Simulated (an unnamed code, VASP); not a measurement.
# Cross-check of Fe2CoO4 between VASP and the unnamed code, part 2 of 2

One calculation is typed for both programs; each brings its own data sets. How far apart do they land? The two relaxations start from unlike cells of this crystal (the structure described is the unnamed code's start), so only their ends are compared.

VASP 6.6.1 and the unnamed code.

So far: Starting point; the unnamed code: relaxation of cell and atoms, LDA.

## Step 3: VASP: relaxation of cell and atoms, LDA

Level of this step: LDA, spin-polarised from a ferromagnetic start; plane waves and PAW (Fe, Co, O) (VASP).

Its own start cell and the same functional (in two slightly different forms), mesh and smearing now go to VASP, with its own data sets.

Lines of VASP's logs that name or quote its potential files are left out.

The input, INCAR:

```
SYSTEM = Fe2CoO4
PREC = Accurate
ENCUT = 600
EDIFF = 1E-07
NELM = 200
ISMEAR = 0
SIGMA = 0.02
LREAL = .FALSE.
ALGO = Normal
GGA = CA
NBANDS = 76
ISPIN = 2
MAGMOM = 1.08 1.08 1.08 1.08 1.91 1.91 0.1 0.1 0.1 0.1 0.1 0.1 0.1 0.1
LASPH = .TRUE.
LMAXMIX = 4
LORBIT = 11
LWAVE = .FALSE.
LCHARG = .FALSE.
ISIF = 3
IBRION = 2
NSW = 80
EDIFFG = -0.005
GGA_COMPAT = .FALSE.
NELMIN = 4
KPAR = 4
```

The input, POSCAR:

```
Fe2CoO4
1.0
    0.0000000000      3.9405984035      3.9405984035
    3.9405984035      0.0000000000      3.9405984035
    3.9405984035      3.9405984035      0.0000000000
Fe Co O
4 2 8
Direct
    0.6250000000      0.6250000000      0.1250000000
    0.6250000000      0.1250000000      0.6250000000
    0.1250000000      0.6250000000      0.6250000000
    0.6250000000      0.6250000000      0.6250000000
    0.2500000000      0.2500000000      0.2500000000
    0.0000000000      0.0000000000      0.0000000000
    0.8667833012      0.8667833012      0.3996500965
    0.8667833012      0.3996500965      0.8667833012
    0.3996500965      0.8667833012      0.8667833012
    0.8667833012      0.8667833012      0.8667833012
    0.3832166988      0.3832166988      0.8503499035
    0.3832166988      0.8503499035      0.3832166988
    0.8503499035      0.3832166988      0.3832166988
    0.3832166988      0.3832166988      0.3832166988
```

The input, KPOINTS:

```
Automatic mesh
0
Gamma
6 6 6
0 0 0
```

Potentials, in the order of the species: Fe, Co and O (LDA family, release 64).

Started as:

```console
> mpirun -np 4 vasp_std
```

Numbers of over 12 decimals in the logs are rounded to 6 here.

The program printed:

```text
[banner, memory and clock lines left out]
running    4 mpi-ranks, on    1 nodes
 distrk:  each k-point on    1 cores,    4 groups
 distr:  one band on    1 cores,    1 groups

 POSCAR found type information on POSCAR FeCoO
 POSCAR found :  3 types and      14 ions
 LDA part: xc-table for (Slater(with rela. corr.)+CA(PZ))
 , standard interpolation
 POSCAR, INCAR and KPOINTS ok, starting setup
 FFT: planning ... GRIDC
 FFT: planning ... GRID_SOFT
 FFT: planning ... GRID
 WAVECAR not read
 entering main loop
       N       E                     dE             d eps       ncg     rms          rms(c)
DAV:   1     0.129949834662E+04    0.12995E+04   -0.45543E+04  4864   0.181E+03
DAV:   2     0.106293698963E+03   -0.11932E+04   -0.10640E+04  4904   0.468E+02
DAV:   3    -0.118822384538E+03   -0.22512E+03   -0.20300E+03  5016   0.220E+02
DAV:   4    -0.136510748285E+03   -0.17688E+02   -0.17066E+02  5864   0.636E+01
DAV:   5    -0.137069670496E+03   -0.55892E+00   -0.55613E+00  6168   0.118E+01    0.564E+01
DAV:   6    -0.132752405130E+03    0.43173E+01   -0.13147E+02  7080   0.114E+02    0.600E+01
DAV:   7    -0.140295670844E+03   -0.75433E+01   -0.88553E+01  6648   0.171E+02    0.736E+01
DAV:   8    -0.116453343613E+03    0.23842E+02   -0.27685E+01  7012   0.908E+01    0.260E+01
DAV:   9    -0.119645732081E+03   -0.31924E+01   -0.27859E+01  8048   0.412E+01    0.395E+01
DAV:  10    -0.115128705915E+03    0.45170E+01   -0.10046E+01  8112   0.214E+01    0.514E+00
DAV:  11    -0.115234863458E+03   -0.10616E+00   -0.35053E-01  6352   0.372E+00    0.308E+00
DAV:  12    -0.115290292876E+03   -0.55429E-01   -0.63577E-02  7540   0.184E+00    0.340E+00
DAV:  13    -0.115346290358E+03   -0.55997E-01   -0.78665E-02  8056   0.344E+00    0.395E+00
DAV:  14    -0.115299546676E+03    0.46744E-01   -0.32842E-02  7852   0.272E+00    0.287E+00
DAV:  15    -0.115293665794E+03    0.58809E-02   -0.44256E-02  7728   0.209E+00    0.119E+00
DAV:  16    -0.115292214684E+03    0.14511E-02   -0.59921E-03  8036   0.533E-01    0.409E-01
DAV:  17    -0.115292102021E+03    0.11266E-03   -0.60804E-04  6616   0.151E-01    0.241E-01
DAV:  18    -0.115292244547E+03   -0.14253E-03   -0.70067E-05  7140   0.114E-01    0.204E-01
DAV:  19    -0.115292266132E+03   -0.21585E-04   -0.79873E-05  8104   0.106E-01    0.106E-01
DAV:  20    -0.115292240685E+03    0.25447E-04   -0.44691E-05  7600   0.518E-02    0.325E-02
DAV:  21    -0.115292244842E+03   -0.41568E-05   -0.74986E-06  7328   0.340E-02    0.182E-02
DAV:  22    -0.115292244518E+03    0.32441E-06   -0.22367E-06  6056   0.111E-02    0.684E-03
DAV:  23    -0.115292244524E+03   -0.66020E-08   -0.30894E-07  4168   0.312E-03
   1 F= -.11529224E+03 E0= -.11529130E+03  d E =-.115292E+03  mag=    10.0002
[...]
2 F= -.11536814E+03 E0= -.11536697E+03  d E =-.758958E-01  mag=    10.0000
[...]
3 F= -.11537572E+03 E0= -.11537467E+03  d E =-.834709E-01  mag=    10.0000
[...]
4 F= -.11537551E+03 E0= -.11537445E+03  d E =0.200962E-03  mag=    10.0000
 trial-energy change:    0.000201  1 .order    0.000261   -0.016251    0.016773
 step:   0.4714(harm=  0.4688)  dis= 0.00219  next Energy=  -115.379743 (dE=-0.403E-02)
 bond charge predicted
       N       E                     dE             d eps       ncg     rms          rms(c)
DAV:   1    -0.115387385474E+03   -0.11871E-01   -0.88119E-01  5236   0.485E+00    0.108E+00
DAV:   2    -0.115400876451E+03   -0.13491E-01   -0.10549E-01  6104   0.351E+00    0.271E+00
DAV:   3    -0.115383289904E+03    0.17587E-01   -0.71623E-02  6768   0.310E+00    0.112E+00
DAV:   4    -0.115380328542E+03    0.29614E-02   -0.72727E-03  7924   0.949E-01    0.451E-01
DAV:   5    -0.115380039467E+03    0.28908E-03   -0.12482E-03  6848   0.381E-01    0.302E-01
DAV:   6    -0.115379767072E+03    0.27240E-03   -0.66636E-04  7832   0.253E-01    0.889E-02
DAV:   7    -0.115379759783E+03    0.72886E-05   -0.10329E-04  5828   0.783E-02    0.465E-02
DAV:   8    -0.115379754218E+03    0.55653E-05   -0.10513E-05  8108   0.266E-02    0.115E-02
DAV:   9    -0.115379754115E+03    0.10279E-06   -0.36711E-06  6076   0.154E-02    0.681E-03
DAV:  10    -0.115379754036E+03    0.79374E-07   -0.96185E-07  5916   0.109E-02
   5 F= -.11537975E+03 E0= -.11537870E+03  d E =-.403859E-02  mag=    10.0000
 curvature:  -0.25 expect dE=-0.779E-07 dE for cont linesearch -0.617E-07
 trial: gam=-0.00414 g(F)=  0.450E-07 g(S)=  0.262E-06 ort = 0.670E-04 (trialstep = 0.856E+00)
 search vector abs. value=  0.687E-07
 reached required accuracy - stopping structural energy minimisation
```

From OUTCAR (step 3):

```text
ion  position               nearest neighbor table
   1  0.625  0.625  0.125-   8 1.91   9 1.91  12 1.91  13 1.91  10 1.91  14 1.91   4 2.79   2 2.79
                             3 2.79   4 2.79   2 2.79   3 2.79
   2  0.625  0.125  0.625-   7 1.91   9 1.91  11 1.91  13 1.91  10 1.91  14 1.91   4 2.79   1 2.79
                             1 2.79   3 2.79   4 2.79   3 2.79
   3  0.125  0.625  0.625-   7 1.91   8 1.91  11 1.91  12 1.91  10 1.91  14 1.91   4 2.79   1 2.79
                             2 2.79   1 2.79   2 2.79   4 2.79
   4  0.625  0.625  0.625-   7 1.91   8 1.91   9 1.91  11 1.91  12 1.91  13 1.91   1 2.79   2 2.79
                             3 2.79   1 2.79   2 2.79   3 2.79
   5  0.250  0.250  0.250-  14 1.82  12 1.82  13 1.82  11 1.82
   6  0.000  0.000  0.000-  10 1.82   8 1.82   9 1.82   7 1.82
   7  0.867  0.867  0.400-   6 1.82   3 1.91   2 1.91   4 1.91
   8  0.867  0.400  0.867-   6 1.82   3 1.91   1 1.91   4 1.91
   9  0.400  0.867  0.867-   6 1.82   2 1.91   1 1.91   4 1.91
  10  0.867  0.867  0.867-   6 1.82   2 1.91   3 1.91   1 1.91
  11  0.383  0.383  0.850-   5 1.82   3 1.91   2 1.91   4 1.91
  12  0.383  0.850  0.383-   5 1.82   3 1.91   1 1.91   4 1.91
  13  0.850  0.383  0.383-   5 1.82   2 1.91   1 1.91   4 1.91
  14  0.383  0.383  0.383-   5 1.82   2 1.91   3 1.91   1 1.91

  LATTYP: Found a face centered cubic cell.
 ALAT       =     7.8811968070

 Subroutine GETGRP returns: Found 48 space group operations
 (whereof 24 operations were pure point group operations)

The static configuration has the point symmetry T_d .
 The point group associated with its full space group is O_h .

 Found     16 irreducible k-points:

   k-points           NKPTS =     16   k-points in BZ     NKDIM =     16   number of bands    NBANDS=     76

   dimension x,y,z NGX =    48 NGY =   48 NGZ =   48
   dimension x,y,z NGXF=    96 NGYF=   96 NGZF=   96

   ENCUT  =  600.0 eV  44.10 Ry    6.64 a.u.  11.13 11.13 11.13*2*pi/ulx,y,z

   NELECT =      98.0000    total number of electrons

 k-points in reciprocal lattice and weights: Automatic mesh
   0.00000000  0.00000000  0.00000000       0.005
   0.16666667  0.00000000  0.00000000       0.037
   0.33333333  0.00000000  0.00000000       0.037
   0.50000000  0.00000000  0.00000000       0.019
   0.16666667  0.16666667  0.00000000       0.028
   0.33333333  0.16666667  0.00000000       0.111
   0.50000000  0.16666667  0.00000000       0.111
  -0.33333333  0.16666667  0.00000000       0.111
  -0.16666667  0.16666667  0.00000000       0.056
[...]
-0.33333333  0.33333333  0.16666667       0.111
  -0.33333333  0.50000000  0.16666667       0.056

 average (electrostatic) potential at core
       1 -44.0282       2 -44.0282       3 -44.0282       4 -44.0282       5 -82.1348
       6 -82.1348       7 -71.3736       8 -71.3736       9 -71.3736      10 -71.3736
      11 -71.3736      12 -71.3736      13 -71.3736      14 -71.3736

 E-fermi :   6.4702

 spin component 1
 k-point     1 :       0.0000    0.0000    0.0000
  band No.  band energies     occupation
    ...
     50       5.5592      1.00000
     51       5.5592      1.00000
     52       5.9693      1.00000
     53       5.9693      1.00000
     54       5.9693      1.00000
     55       8.0044      0.00000
     56       8.0044      0.00000
     57       8.0044      0.00000
     58       8.1174      0.00000
     59       8.1174      0.00000
    ...

 k-point     2 :       0.1667    0.0000    0.0000
  band No.  band energies     occupation
    ...
     50       5.5323      1.00000
     51       5.5643      1.00000
     52       5.9679      1.00000
     53       5.9679      1.00000
     54       6.0548      1.00000
     55       7.9307      0.00000
     56       7.9307      0.00000
     57       7.9428      0.00000
     58       7.9993      0.00000
     59       8.0529      0.00000
    ...

 k-point     3 :       0.3333    0.0000    0.0000
  band No.  band energies     occupation
    ...
     50       5.5152      1.00000
     51       5.6057      1.00000
     52       5.9331      1.00000
     53       5.9331      1.00000
     54       6.1136      1.00000
     55       7.7308      0.00000
     56       7.7735      0.00000
     57       7.7735      0.00000
     58       7.8174      0.00000
     59       7.8822      0.00000
    ...

 k-point     4 :       0.5000    0.0000    0.0000
  band No.  band energies     occupation
    ...
     50       5.6251      1.00000
     51       5.6252      1.00000
     52       5.8729      1.00000
     53       5.8729      1.00000
     54       6.1155      1.00000
     55       7.5700      0.00000
     56       7.7174      0.00000
     57       7.7174      0.00000
     58       7.7535      0.00000
     59       7.7593      0.00000
    ...

 k-point     5 :       0.1667    0.1667    0.0000
  band No.  band energies     occupation
    ...
     50       5.5309      1.00000
     51       5.6318      1.00000
     52       5.8789      1.00000
     53       6.0720      1.00000
     54       6.0720      1.00000
     55       7.8093      0.00000
     56       7.8717      0.00000
     57       7.8717      0.00000
     58       7.9937      0.00000
     59       8.0887      0.00000
    ...

 k-point     6 :       0.3333    0.1667    0.0000
  band No.  band energies     occupation
    ...
     50       5.5495      1.00000
     51       5.7559      1.00000
     52       5.8192      1.00000
     53       6.0966      1.00000
     54       6.1331      1.00000
     55       7.5548      0.00000
     56       7.7107      0.00000
     57       7.7248      0.00000
     58       7.9208      0.00000
     59       7.9326      0.00000
    ...

  Total       -0.0050381     -0.0050381     -0.0050381      0.0000000     -0.0000000      0.0000000
  in kB       -0.0648909     -0.0648909     -0.0648909      0.0000000     -0.0000000      0.0000000
  external PRESSURE =      -0.0648909 kB  Pullay stress =       0.0000000 kB

  energy-cutoff  :      600.00
  volume of cell :      124.39
      direct lattice vectors                 reciprocal lattice vectors
     0.000000000  3.962049723  3.962049723    -0.126197306  0.126197306  0.126197306
     3.962049723  0.000000000  3.962049723     0.126197306 -0.126197306  0.126197306
     3.962049723  3.962049723  0.000000000     0.126197306  0.126197306 -0.126197306

 POSITION                                       TOTAL-FORCE (eV/Angst)
 -----------------------------------------------------------------------------------
      2.97154      2.97154      4.95256        -0.000000      0.000000      0.000000
      2.97154      4.95256      2.97154        -0.000000      0.000000      0.000000
      4.95256      2.97154      2.97154        -0.000000      0.000000      0.000000
      4.95256      4.95256      4.95256        -0.000000      0.000000      0.000000
      1.98102      1.98102      1.98102        -0.000000      0.000000      0.000000
      0.00000      0.00000      0.00000        -0.000000      0.000000      0.000000
      5.03335      5.03335      6.85280         0.000197      0.000197     -0.000197
      5.03335      6.85280      5.03335         0.000197     -0.000197      0.000197
      6.85280      5.03335      5.03335        -0.000197      0.000197      0.000197
      6.85280      6.85280      6.85280        -0.000197     -0.000197     -0.000197
      4.87178      4.87178      3.05232        -0.000197     -0.000197      0.000197
      4.87178      3.05232      4.87178        -0.000197      0.000197     -0.000197
      3.05232      4.87178      4.87178         0.000197     -0.000197     -0.000197
      3.05232      3.05232      3.05232         0.000197      0.000197      0.000197
 -----------------------------------------------------------------------------------
    total drift:                                0.000000      0.000000     -0.000000

  FREE ENERGIE OF THE ION-ELECTRON SYSTEM (eV)
  ---------------------------------------------------
  free  energy   TOTEN  =      -115.3797540358 eV

  energy  without entropy=     -115.3776453893  energy(sigma->0) =     -115.37869971

 reached required accuracy - stopping structural energy minimisation

 total charge
# of ion       s       p       d       tot
------------------------------------------
    1        0.436   0.706   6.392   7.535
    2        0.436   0.706   6.392   7.535
    3        0.436   0.706   6.392   7.535
    4        0.436   0.706   6.392   7.535
    5        0.412   0.569   7.311   8.292
    6        0.412   0.569   7.311   8.292
    7        1.548   3.460   0.000   5.009
    8        1.548   3.460   0.000   5.009
    9        1.548   3.460   0.000   5.009
   10        1.548   3.460   0.000   5.009
   11        1.548   3.460   0.000   5.009
   12        1.548   3.460   0.000   5.009
   13        1.548   3.460   0.000   5.009
   14        1.548   3.460   0.000   5.009
--------------------------------------------------
tot         14.956  31.647  40.192  86.794

 magnetization (x)
# of ion       s       p       d       tot
------------------------------------------
    1        0.016   0.022   1.163   1.201
    2        0.016   0.022   1.163   1.201
    3        0.016   0.022   1.163   1.201
    4        0.016   0.022   1.163   1.201
    5        0.006   0.075   1.981   2.063
    6        0.006   0.075   1.981   2.063
    7        0.006   0.090   0.000   0.096
    8        0.006   0.090   0.000   0.096
    9        0.006   0.090   0.000   0.096
   10        0.006   0.090   0.000   0.096
   11        0.006   0.090   0.000   0.096
   12        0.006   0.090   0.000   0.096
   13        0.006   0.090   0.000   0.096
   14        0.006   0.090   0.000   0.096
--------------------------------------------------
tot          0.124   0.963   8.614   9.701

[... 6 further parts left out ...]
```

CONTCAR:

```
Fe2CoO4
   1.00000000000000
     0.0000000000000000    3.9620497228627412    3.9620497228627412
     3.9620497228627412    0.0000000000000000    3.9620497228627412
     3.9620497228627412    3.9620497228627412    0.0000000000000000
  Fe              Co              O
     4     2     8
Direct
     0.6250000000000000    0.6250000000000000    0.1250000000000000
     0.6250000000000000    0.1250000000000000    0.6250000000000000
     0.1250000000000000    0.6250000000000000    0.6250000000000000
     0.6250000000000000    0.6250000000000000    0.6250000000000000
     0.2500000000000000    0.2500000000000000    0.2500000000000000
     0.0000000000000000    0.0000000000000000    0.0000000000000000
     0.8648053631868804    0.8648053631868804    0.4055839105393606
     0.8648053631868804    0.4055839105393606    0.8648053631868804
     0.4055839105393606    0.8648053631868804    0.8648053631868804
     0.8648053631868804    0.8648053631868804    0.8648053631868804
     0.3851946368131196    0.3851946368131196    0.8444160894606395
     0.3851946368131196    0.8444160894606395    0.3851946368131196
     0.8444160894606395    0.3851946368131196    0.3851946368131196
     0.3851946368131196    0.3851946368131196    0.3851946368131196
```

The magnetic state follows from one typed start and may not be the lowest. Oxides and halides of Fe and Co are often magnetic insulators, and a metal at this level, without U or exact exchange, may be an artefact. The run keeps the 48 symmetry operations of its start, so it cannot find a distortion of lower symmetry.

## Step 4: Differences

Known differences besides the potentials themselves: VASP starts from the moments at which the unnamed code ended; the two LDA forms differ slightly; the data sets hold 146 valence electrons in the unnamed code (on its default PAW (the set named soft_2) files) and 98 in VASP; the cutoff is 420 eV in the unnamed code and 600 eV in VASP; VASP's log shows a relativistic correction to its local exchange, the unnamed code's none; site moments are counted in spheres of each program's own size. Total energies have different zeros and are not compared.

Both answers:

| quantity | unnamed code | VASP | difference |
| --- | --- | --- | --- |
| volume (Å³) | 123.84 | 124.39 | -0.44 % |
| edge a after relaxation, in the typed setting (Å) | 5.595 | 5.603 | -0.15 % |
| total moment (μB) | 10.00 | 10.00 | 0.00 |
| moment on Co6 (μB) | 1.91 | 2.06 | -0.16 |
| moment on Co5 (μB) | 1.91 | 2.06 | -0.16 |
| moment on Fe1 (μB) | 1.08 | 1.20 | -0.12 |
| moment on Fe2 (μB) | 1.08 | 1.20 | -0.12 |
| moment on Fe4 (μB) | 1.08 | 1.20 | -0.12 |
| moment on Fe3 (μB) | 1.08 | 1.20 | -0.12 |
| moment on O7 (μB) | 0.10 | 0.10 | 0.00 |
| moment on O8 (μB) | 0.10 | 0.10 | 0.00 |

## Step 5: What came out

- difference in volume (relaxation of cell and atoms, LDA): -0.44 %

**Reading.** The difference in volume is -0.44 % (relaxation of cell and atoms, LDA), within the 1.2 % picked in this series as the mark of a large difference, as far as the stopping tolerances let one tell. The data sets hold unlike numbers of valence electrons (146 in the unnamed code and 98 in VASP), so part of the differences may come from the potentials. How closely two codes agree says nothing of how well the functional describes the real material.

[Lines on the potential files, build, host, timing and source positions are cut from VASP's logs without a mark.]

[Logs are printed without paths, hosts, clocks, repeated set-up lines and the standing remarks that a program may print on its own settings, such as how far it seeks lower states.]

[Hosts, paths, dates, database ids (printed as entryN), source tags and the programs' standing remarks are cut or masked in the printed files.]

[VASP runs that did not converge can be left out without a line of their own.]
